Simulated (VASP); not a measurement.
# KBaLaWO6 in VASP: further runs

KBaLaWO6 is run at these levels: PBE; tasks: single point.

Everything below comes from runs of VASP 6.6.1. Logs are shortened: lines on timing, memory, paths and dates and some standing lists are left out, and cuts for length are marked.

**1. The cell of the first run**

The cell holds a disordered packing, 10 atoms: a = 5.707 Å, b = 5.707 Å, c = 5.707 Å, α = 90.00°, β = 90.00°, γ = 90.00°.

**2. Single point, PBE**

The input, INCAR:

```
SYSTEM = KBaLaWO6
  PREC = Accurate
  ENCUT = 520
  EDIFF = 1E-6
  ISMEAR = 0
  SIGMA = 0.1
  LREAL = .False.
  LASPH = .True.
  NELM = 200
  ALGO = Normal
  ISIF = 2
  LWAVE = .False.
  LCHARG = .False.
  GGA = PE
  NBANDS = 51
  GGA_COMPAT = .False.
  LMAXMIX = 6
```

The input, KPOINTS:

```
regular mesh
0
Gamma
  1 1 1
  0 0 0
```

The input, POSCAR:

```
KBaLaWO6
1.0
    5.7069999036      0.0000000000      0.0000000000
    0.0000000000      5.7069999036      0.0000000000
    0.0000000000      0.0000000000      5.7069999036
Ba K La O W
1 1 1 6 1
Direct
    0.7045302379      0.5912376129      0.9032791461
    0.2165912074      0.1904888765      0.8199654948
    0.2207231507      0.6896478126      0.3401321242
    0.8323960190      0.1709535687      0.0288275807
    0.8499290489      0.8392532120      0.3956858311
    0.5114788942     -0.0649115133      0.4881596368
    0.8586264382      0.3092165814      0.4939104692
    0.2375095537      0.8144522654      1.0124391270
    0.4159074891      0.3191326495      0.2218174210
    0.6869784591      0.1212635381      0.3219202788
```

Potentials or basis: VASP PAW PBE potentials, release 64 (Ba_sv, K_sv, La, O, W_sv).

On the command line:

```bash
$ cat potpaw_PBE.64/Ba_sv/POTCAR potpaw_PBE.64/K_sv/POTCAR potpaw_PBE.64/La/POTCAR potpaw_PBE.64/O/POTCAR potpaw_PBE.64/W_sv/POTCAR > POTCAR
$ mpirun -np 1 vasp_gam > vasp.out
```

OUTCAR:

```text
SYSTEM = KBaLaWO6
   PREC = Accurate
   ENCUT = 520
   EDIFF = 1E-6
   ISMEAR = 0
   LREAL = .False.
   LASPH = .True.
   NELM = 200
   ISIF = 2
   GGA = PE

 ion  position               nearest neighbor table
   1  0.705  0.591  0.903-   4 2.61   9 2.90   7 2.97   8 3.02   5 3.25   6 3.27   5 3.33   8 3.36
                            10 3.59   2 3.63   2 3.74   3 3.76  10 3.86   3 3.90
   2  0.217  0.190  0.820-   8 2.41   4 2.50   9 2.66   7 2.85   1 3.63   1 3.74
   3  0.221  0.690  0.340-   8 2.00   5 2.30   6 2.33   9 2.48   1 3.76   1 3.90
   4  0.832  0.171  0.029-  10 1.89   2 2.50   1 2.61
   5  0.850  0.839  0.396-  10 1.91   3 2.30   1 3.25   1 3.33
   6  0.511  0.935  0.488-  10 1.74   3 2.33   1 3.27
   7  0.859  0.309  0.494-  10 1.75   2 2.85   1 2.97
   8  0.238  0.814  0.012-   3 2.00   2 2.41   1 3.02   1 3.36
   9  0.416  0.319  0.222-  10 2.00   3 2.48   2 2.66   1 2.90
  10  0.687  0.121  0.322-   6 1.74   7 1.75   4 1.89   5 1.91   9 2.00   1 3.59   1 3.86

  LATTYP: Found a simple cubic cell.
 ALAT       =     5.7069999036

  Lattice vectors:

 A1 = (   5.7069999036,   0.0000000000,   0.0000000000)
 A2 = (   0.0000000000,   5.7069999036,   0.0000000000)
 A3 = (   0.0000000000,   0.0000000000,   5.7069999036)

Analysis of symmetry for initial positions (statically):
=====================================================================
 Subroutine PRICEL returns:
 Original cell was already a primitive cell.

 Routine SETGRP: Setting up the symmetry group for a
 simple cubic supercell.

 Subroutine GETGRP returns: Found  1 space group operations
 (whereof  1 operations were pure point group operations)
 out of a pool of 48 trial point group operations.

The static configuration has the point symmetry C_1 .

Analysis of symmetry for dynamics (positions and initial velocities):
=====================================================================
 Subroutine PRICEL returns:
 Original cell was already a primitive cell.

 Routine SETGRP: Setting up the symmetry group for a
 simple cubic supercell.

 Subroutine GETGRP returns: Found  1 space group operations
 (whereof  1 operations were pure point group operations)
 out of a pool of 48 trial point group operations.

The dynamic configuration has the point symmetry C_1 .

 Subroutine INISYM returns: Found  1 space group operations
 (whereof  1 operations are pure point group operations),
 and found     1 'primitive' translations

----------------------------------------------------------------------------------------

                                     Primitive cell

  volume of cell :     185.8761

  direct lattice vectors                    reciprocal lattice vectors
     5.706999904  0.000000000  0.000000000     0.175223413  0.000000000  0.000000000
     0.000000000  5.706999904  0.000000000     0.000000000  0.175223413  0.000000000
     0.000000000  0.000000000  5.706999904     0.000000000  0.000000000  0.175223413

  length of vectors
     5.706999904  5.706999904  5.706999904     0.175223413  0.175223413  0.175223413

  position of ions in fractional coordinates (direct lattice)
     0.704530238  0.591237613  0.903279146
     0.216591207  0.190488876  0.819965495
     0.220723151  0.689647813  0.340132124
     0.832396019  0.170953569  0.028827581
     0.849929049  0.839253212  0.395685831
     0.511478894  0.935088487  0.488159637
     0.858626438  0.309216581  0.493910469
     0.237509554  0.814452265  0.012439127
     0.415907489  0.319132649  0.221817421
     0.686978459  0.121263538  0.321920279

  ion indices of the primitive-cell ions
   primitive index   ion index
                 1           1
                 2           2
                 3           3
                 4           4
                 5           5
                 6           6
                 7           7
                 8           8
                 9           9
                10          10

----------------------------------------------------------------------------------------

 KPOINTS: regular mesh

Automatic generation of k-mesh.
 Grid dimensions read from file:
 generate k-points for:    1    1    1

 Generating k-lattice:

  Cartesian coordinates                     Fractional coordinates (reciprocal lattice)
     0.175223413  0.000000000  0.000000000     1.000000000  0.000000000  0.000000000
     0.000000000  0.175223413  0.000000000     0.000000000  1.000000000  0.000000000
     0.000000000  0.000000000  0.175223413     0.000000000  0.000000000  1.000000000

  Length of vectors
     0.175223413  0.175223413  0.175223413

  Shift w.r.t. Gamma in fractional coordinates (k-lattice)
     0.000000000  0.000000000  0.000000000

 Subroutine IBZKPT returns following result:
 ===========================================

 Found      1 irreducible k-points:

 Following reciprocal coordinates:
            Coordinates               Weight
  0.000000  0.000000  0.000000      1.000000
   k-points           NKPTS =      1   k-points in BZ     NKDIM =      1   number of bands    NBANDS=     51
   number of dos      NEDOS =    301   number of ions     NIONS =     10
   total plane-waves  NPLWV =  74088
   dimension x,y,z NGX =    42 NGY =   42 NGZ =   42
   dimension x,y,z NGXF=    84 NGYF=   84 NGZF=   84
   ions per type =               1   1   1   6   1
   NGX,Y,Z   is equivalent  to a cutoff of  12.23, 12.23, 12.23 a.u.
   NGXF,Y,Z  is equivalent  to a cutoff of  24.47, 24.47, 24.47 a.u.
 SYSTEM =  KBaLaWO6
   PREC   = accura    normal or accurate (medium, high low for compatibility)
   ISTART =      0    job   : 0-new  1-cont  2-samecut
   ICHARG =      2    charge: 1-file 2-atom 10-const
   ISPIN  =      1    spin polarized calculation?
   LNONCOLLINEAR =      F non collinear calculations
   LSORBIT =      F    spin-orbit coupling
   LASPH  =      T    aspherical Exc in radial PAW
   ENCUT  =  520.0 eV  38.22 Ry    6.18 a.u.  10.61 10.61 10.61*2*pi/ulx,y,z
   NELM   =    200;   NELMIN=  2; NELMDL= -5     # of ELM steps
   EDIFF  = 0.1E-05   stopping-criterion for ELM
   LREAL  =      F    real-space projection
   EDIFFG = 0.1E-04   stopping-criterion for IOM
   NSW    =      0    number of steps for IOM
   IBRION =     -1    ionic relax: 0-MD 1-quasi-New 2-CG
   NFREE  =      0    steps in history (QN), initial steepest desc. (CG)
   ISIF   =      2    stress and relaxation
   ISYM   =      2    0-nonsym 1-usesym 2-fastsym
   POTIM  = 0.5000    time-step for ionic-motion
   TEBEG  =    0.0;   TEEND  =   0.0 temperature during run
   PSTRESS=    0.0 pullay stress
   NELECT =      80.0000    total number of electrons
   NUPDOWN=      -1.0000    fix difference up-down
   EMIN   =  10.00;   EMAX   =-10.00  energy-range for DOS
   EFERMI =   0.00;   METHOD = LEGACY
   ISMEAR =     0;   SIGMA  =   0.10  broadening in eV -4-tet -1-fermi 0-gaus
   EFERMI_NEDOS =   21; number of points for ismear=-14 and -15
   IALGO  =     38    algorithm
   IMIX   =      4    mixing-type and parameters
     AMIX     =   0.40;   BMIX     =  1.00
     AMIX_MAG =   1.60;   BMIX_MAG =  1.00
  volume/ion in A,a.u.               =      18.59       125.44
  Fermi-wavevector in a.u.,A,eV,Ry     =   1.236034  2.335765 20.786698  1.527779
  Thomas-Fermi vector in A             =   2.370659
   LORBIT       =      0    0 simple, 1 ext, 2 COOP (PROOUT), +10 PAW based schemes
   GGA     = PE    functional components
   LHFCALC =     F    Hartree Fock is set to
   AEXX    =    0.0000 exact exchange contribution
   IVDW    =     0    specifies the selected vdW correction
   LEPSILON=     F    determine dielectric tensor
   LRPA    =     F    only Hartree local field effects (RPA)
 non-spin polarized calculation
 Gauss-broadening in eV      SIGMA  =   0.10
  energy-cutoff  :      520.00
  volume of cell :      185.88
 maximum number of plane-waves:      2473
 NGX is ok and might be reduce to    42
   NGX = 21   NGY = 21   NGZ = 21

 number of electron      79.9999999 magnetization

 Free energy of the ion-electron system (eV)
  ---------------------------------------------------
  ext. energy  EPLUGINS =         0.00000000
  ---------------------------------------------------
  free energy    TOTEN  =       -72.90232648 eV

  energy without entropy =      -72.90232648  energy(sigma->0) =      -72.90232648

 E-fermi :   3.0846     XC(G=0):  -9.1736

 val. band max:        2.5340979732   @ k =   0.0000   0.0000   0.0000
 cond. band min:       5.1222959836   @ k =   0.0000   0.0000   0.0000
 fundamental gap:      2.5881980104
 Fermi energy:         3.0846491950

 k-point     1 :       0.0000    0.0000    0.0000
  band No.  band energies     occupation
      1     -71.9064      2.00000
      2     -36.4979      2.00000
      3     -36.3198      2.00000
      4     -36.1248      2.00000
      5     -27.5005      2.00000
      6     -25.9855      2.00000
      7     -24.5342      2.00000
      8     -15.5685      2.00000
      9     -14.8486      2.00000
     10     -14.7938      2.00000
     11     -14.3744      2.00000
     12     -14.2201      2.00000
     13     -14.0017      2.00000
     14     -10.9969      2.00000
     15     -10.6061      2.00000
     16     -10.0621      2.00000
     17      -9.9173      2.00000
     18      -9.7069      2.00000
     19      -9.4747      2.00000
     20      -9.4576      2.00000
     21      -9.3874      2.00000
     22      -9.1350      2.00000
     23      -2.3646      2.00000
     24      -2.3159      2.00000
     25      -2.0985      2.00000
     26      -1.7810      2.00000
     27      -1.6056      2.00000
     28      -1.3850      2.00000
     29      -0.1862      2.00000
     30      -0.0171      2.00000
     31       0.1007      2.00000
     32       0.6043      2.00000
     33       0.8960      2.00000
     34       1.0369      2.00000
     35       1.1452      2.00000
     36       1.2456      2.00000
     37       1.3728      2.00000
     38       1.4668      2.00000
     39       1.8876      2.00000
     40       2.5341      2.00000
     41       5.1223      0.00000
     42       5.7505      0.00000
     43       6.1478      0.00000
     44       6.3239      0.00000
     45       6.6910      0.00000
     46       7.0734      0.00000
     47       7.3661      0.00000
     48       7.4379      0.00000
     49       7.6265      0.00000
     50       7.7524      0.00000
     51       7.8324      0.00000

------------------------ aborting loop because EDIFF is reached ----------------------------------------

  FORCE on cell =-STRESS in cart. coord.  units (eV):
  Direction    XX          YY          ZZ          XY          YZ          ZX
  --------------------------------------------------------------------------------------
  -------------------------------------------------------------------------------------
  Total        9.4703680      5.0566531      6.4859075      3.6520820      0.8706915     -3.8429491
  in kB       81.6307607     43.5863146     55.9059122     31.4794769      7.5050100    -33.1246745
  external PRESSURE =      60.3743292 kB  Pullay stress =       0.0000000 kB

 VOLUME and BASIS-vectors are now :
 -----------------------------------------------------------------------------
  energy-cutoff  :      520.00
  volume of cell :      185.88
      direct lattice vectors                 reciprocal lattice vectors
     5.706999904  0.000000000  0.000000000     0.175223413  0.000000000  0.000000000
     0.000000000  5.706999904  0.000000000     0.000000000  0.175223413  0.000000000
     0.000000000  0.000000000  5.706999904     0.000000000  0.000000000  0.175223413

 POSITION                                       TOTAL-FORCE (eV/Angst)
 -----------------------------------------------------------------------------------
      4.02075      3.37419      5.15501        -0.295634      0.703895     -0.616415
      1.23609      1.08712      4.67954         0.064210     -0.160658     -0.540702
      1.25967      3.93582      1.94113        -0.834749     -1.339630      1.265807
      4.75048      0.97563      0.16452        -0.970134     -0.902161      0.379554
      4.85055      4.78962      2.25818         3.033403     -1.649796     -2.246257
      2.91901      5.33655      2.78593        -6.480412     -1.768669      3.495970
      4.90018      1.76470      2.81875         0.500474      1.929109      1.714295
      1.35547      4.64808      0.07099         0.696854     -0.338182     -1.200688
      2.37358      1.82129      1.26591         0.956656     -0.168977      0.674902
      3.92059      0.69205      1.83720         3.329332      3.695070     -2.926465
 -----------------------------------------------------------------------------------
    total drift:                                0.000153      0.000597     -0.001528

  FREE ENERGIE OF THE ION-ELECTRON SYSTEM (eV)
  ---------------------------------------------------
  free  energy   TOTEN  =       -72.9023264809 eV

  energy  without entropy=      -72.9023264809  energy(sigma->0) =      -72.90232648
```

Wall time 32 s (1 thread of Intel Xeon (Emerald Rapids), shared host); peak memory 0.26 GiB.

What came out:

```
Free energy   : -72.9023 eV
Pressure      : 6.0 GPa
Largest force : 7.573 eV/Å
```

Forces on the atoms (eV/Å):
```
Ba  -0.296  0.704 -0.616
K    0.064 -0.161 -0.541
La  -0.835 -1.340  1.266
O   -0.970 -0.902  0.380
O    3.033 -1.650 -2.246
O   -6.480 -1.769  3.496
O    0.500  1.929  1.714
O    0.697 -0.338 -1.201
O    0.957 -0.169  0.675
W    3.329  3.695 -2.926
```

Stress tensor (GPa, compression positive):
```
 8.16  3.15 -3.31
 3.15  4.36  0.75
-3.31  0.75  5.59
```

Levels at points of the mesh, in eV from the Fermi level:
| k point | band 38 | band 39 | band 40 | band 41 | band 42 | band 43 |
| --- | --- | --- | --- | --- | --- | --- |
| (0.00, 0.00, 0.00) | -1.62 | -1.20 | -0.55 | 2.04 | 2.67 | 3.06 |

Caveat: the k points lie up to 1.10 Å⁻¹ apart, too coarse for converged energies, forces and pressures; spin-orbit coupling is left out, which moves the levels of the heavy elements.

**3. Single point, PBE**

The input, INCAR:

```
SYSTEM = KBaLaWO6
PREC     = Accurate       ! precision mode
ENCUT    = 520            ! plane-wave cutoff, eV
EDIFF    = 1E-6           ! SCF threshold, eV
ISMEAR   = 0              ! smearing method
SIGMA    = 0.1            ! smearing width, eV
LREAL    = .False.        ! projectors in reciprocal space
LASPH    = .True.         ! aspherical terms in the spheres
NELM     = 200            ! most SCF steps
ALGO     = Normal         ! electronic algorithm
ISIF     = 2              ! what is computed and relaxed
LWAVE    = .False.        ! write WAVECAR
LCHARG   = .True.         ! write CHGCAR
GGA      = PE             ! functional
LELF     = .True.         ! ELF
LVHAR    = .True.       
NBANDS   = 51             ! bands
GGA_COMPAT= .False.      
LMAXMIX  = 6              ! l up to which the mixer works
```

The input, KPOINTS:

```
Automatic mesh
0
Gamma
  1 1 1
  0 0 0
```

The input, POSCAR:

```
KBaLaWO6
1.0
    5.7069999036      0.0000000000      0.0000000000
    0.0000000000      5.7069999036      0.0000000000
    0.0000000000      0.0000000000      5.7069999036
Ba K La O W
1 1 1 6 1
Direct
    0.6762688041      0.6480751818      0.8673501110
    0.1822220111      0.1640483644      0.7680965611
    0.1824405147      0.6659737277      0.3196139882
    0.8229816154      0.2089519923      0.0690732446
    0.8104442050      0.8361552621      0.3745062268
    0.4634999202     -0.0715028924      0.5246886369
    0.8571184655      0.3622702006      0.5688137471
    0.2055912073      0.7648919001      0.9783387234
    0.4508586023      0.3106768933      0.2791231868
    0.7081831204      0.1567063282      0.3581995855
```

Potentials or basis: VASP PAW PBE potentials, release 64 (Ba_sv, K_sv, La, O, W_sv).

On the command line:

```bash
$ cat potpaw_PBE.64/Ba_sv/POTCAR potpaw_PBE.64/K_sv/POTCAR potpaw_PBE.64/La/POTCAR potpaw_PBE.64/O/POTCAR potpaw_PBE.64/W_sv/POTCAR > POTCAR
$ mpirun -np 1 vasp_gam > vasp.out
```

Wall time 38 s (1 thread of Intel Xeon 8481C, shared host); peak memory 0.26 GiB.

It converged, with:

| Item | Value |
| --- | --- |
| Free energy | -74.0446 eV |
| Pressure | 1.6 GPa |
| Largest force | 3.308 eV/Å |

Forces in eV/Å, atoms in the order of the input:
```
Ba  -0.336  0.320 -0.481
K    0.541 -0.256  0.820
La   0.297 -0.267  0.850
O    0.638 -0.278 -0.266
O    2.278  0.582 -1.019
O   -0.882  0.993 -0.229
O   -0.442 -1.073 -1.442
O    0.314  0.371  0.057
O   -2.783  1.786 -0.098
W    0.375 -2.177  1.809
```

Stress tensor (GPa, compression positive):
```
 5.18 -6.48 -2.26
-6.48 -3.37  0.45
-2.26  0.45  2.95
```

Levels at points of the mesh, in eV from the Fermi level:
| k point | band 37 | band 38 | band 39 | band 40 | band 41 | band 42 | band 43 | band 44 |
| --- | --- | --- | --- | --- | --- | --- | --- | --- |
| (0.00, 0.00, 0.00) | -2.15 | -1.78 | -1.59 | -0.71 | 1.80 | 2.12 | 2.55 | 2.80 |

Caveat: the k points lie up to 1.10 Å⁻¹ apart, too coarse for converged energies, forces and pressures; spin-orbit coupling is left out, which moves the levels of the heavy elements.
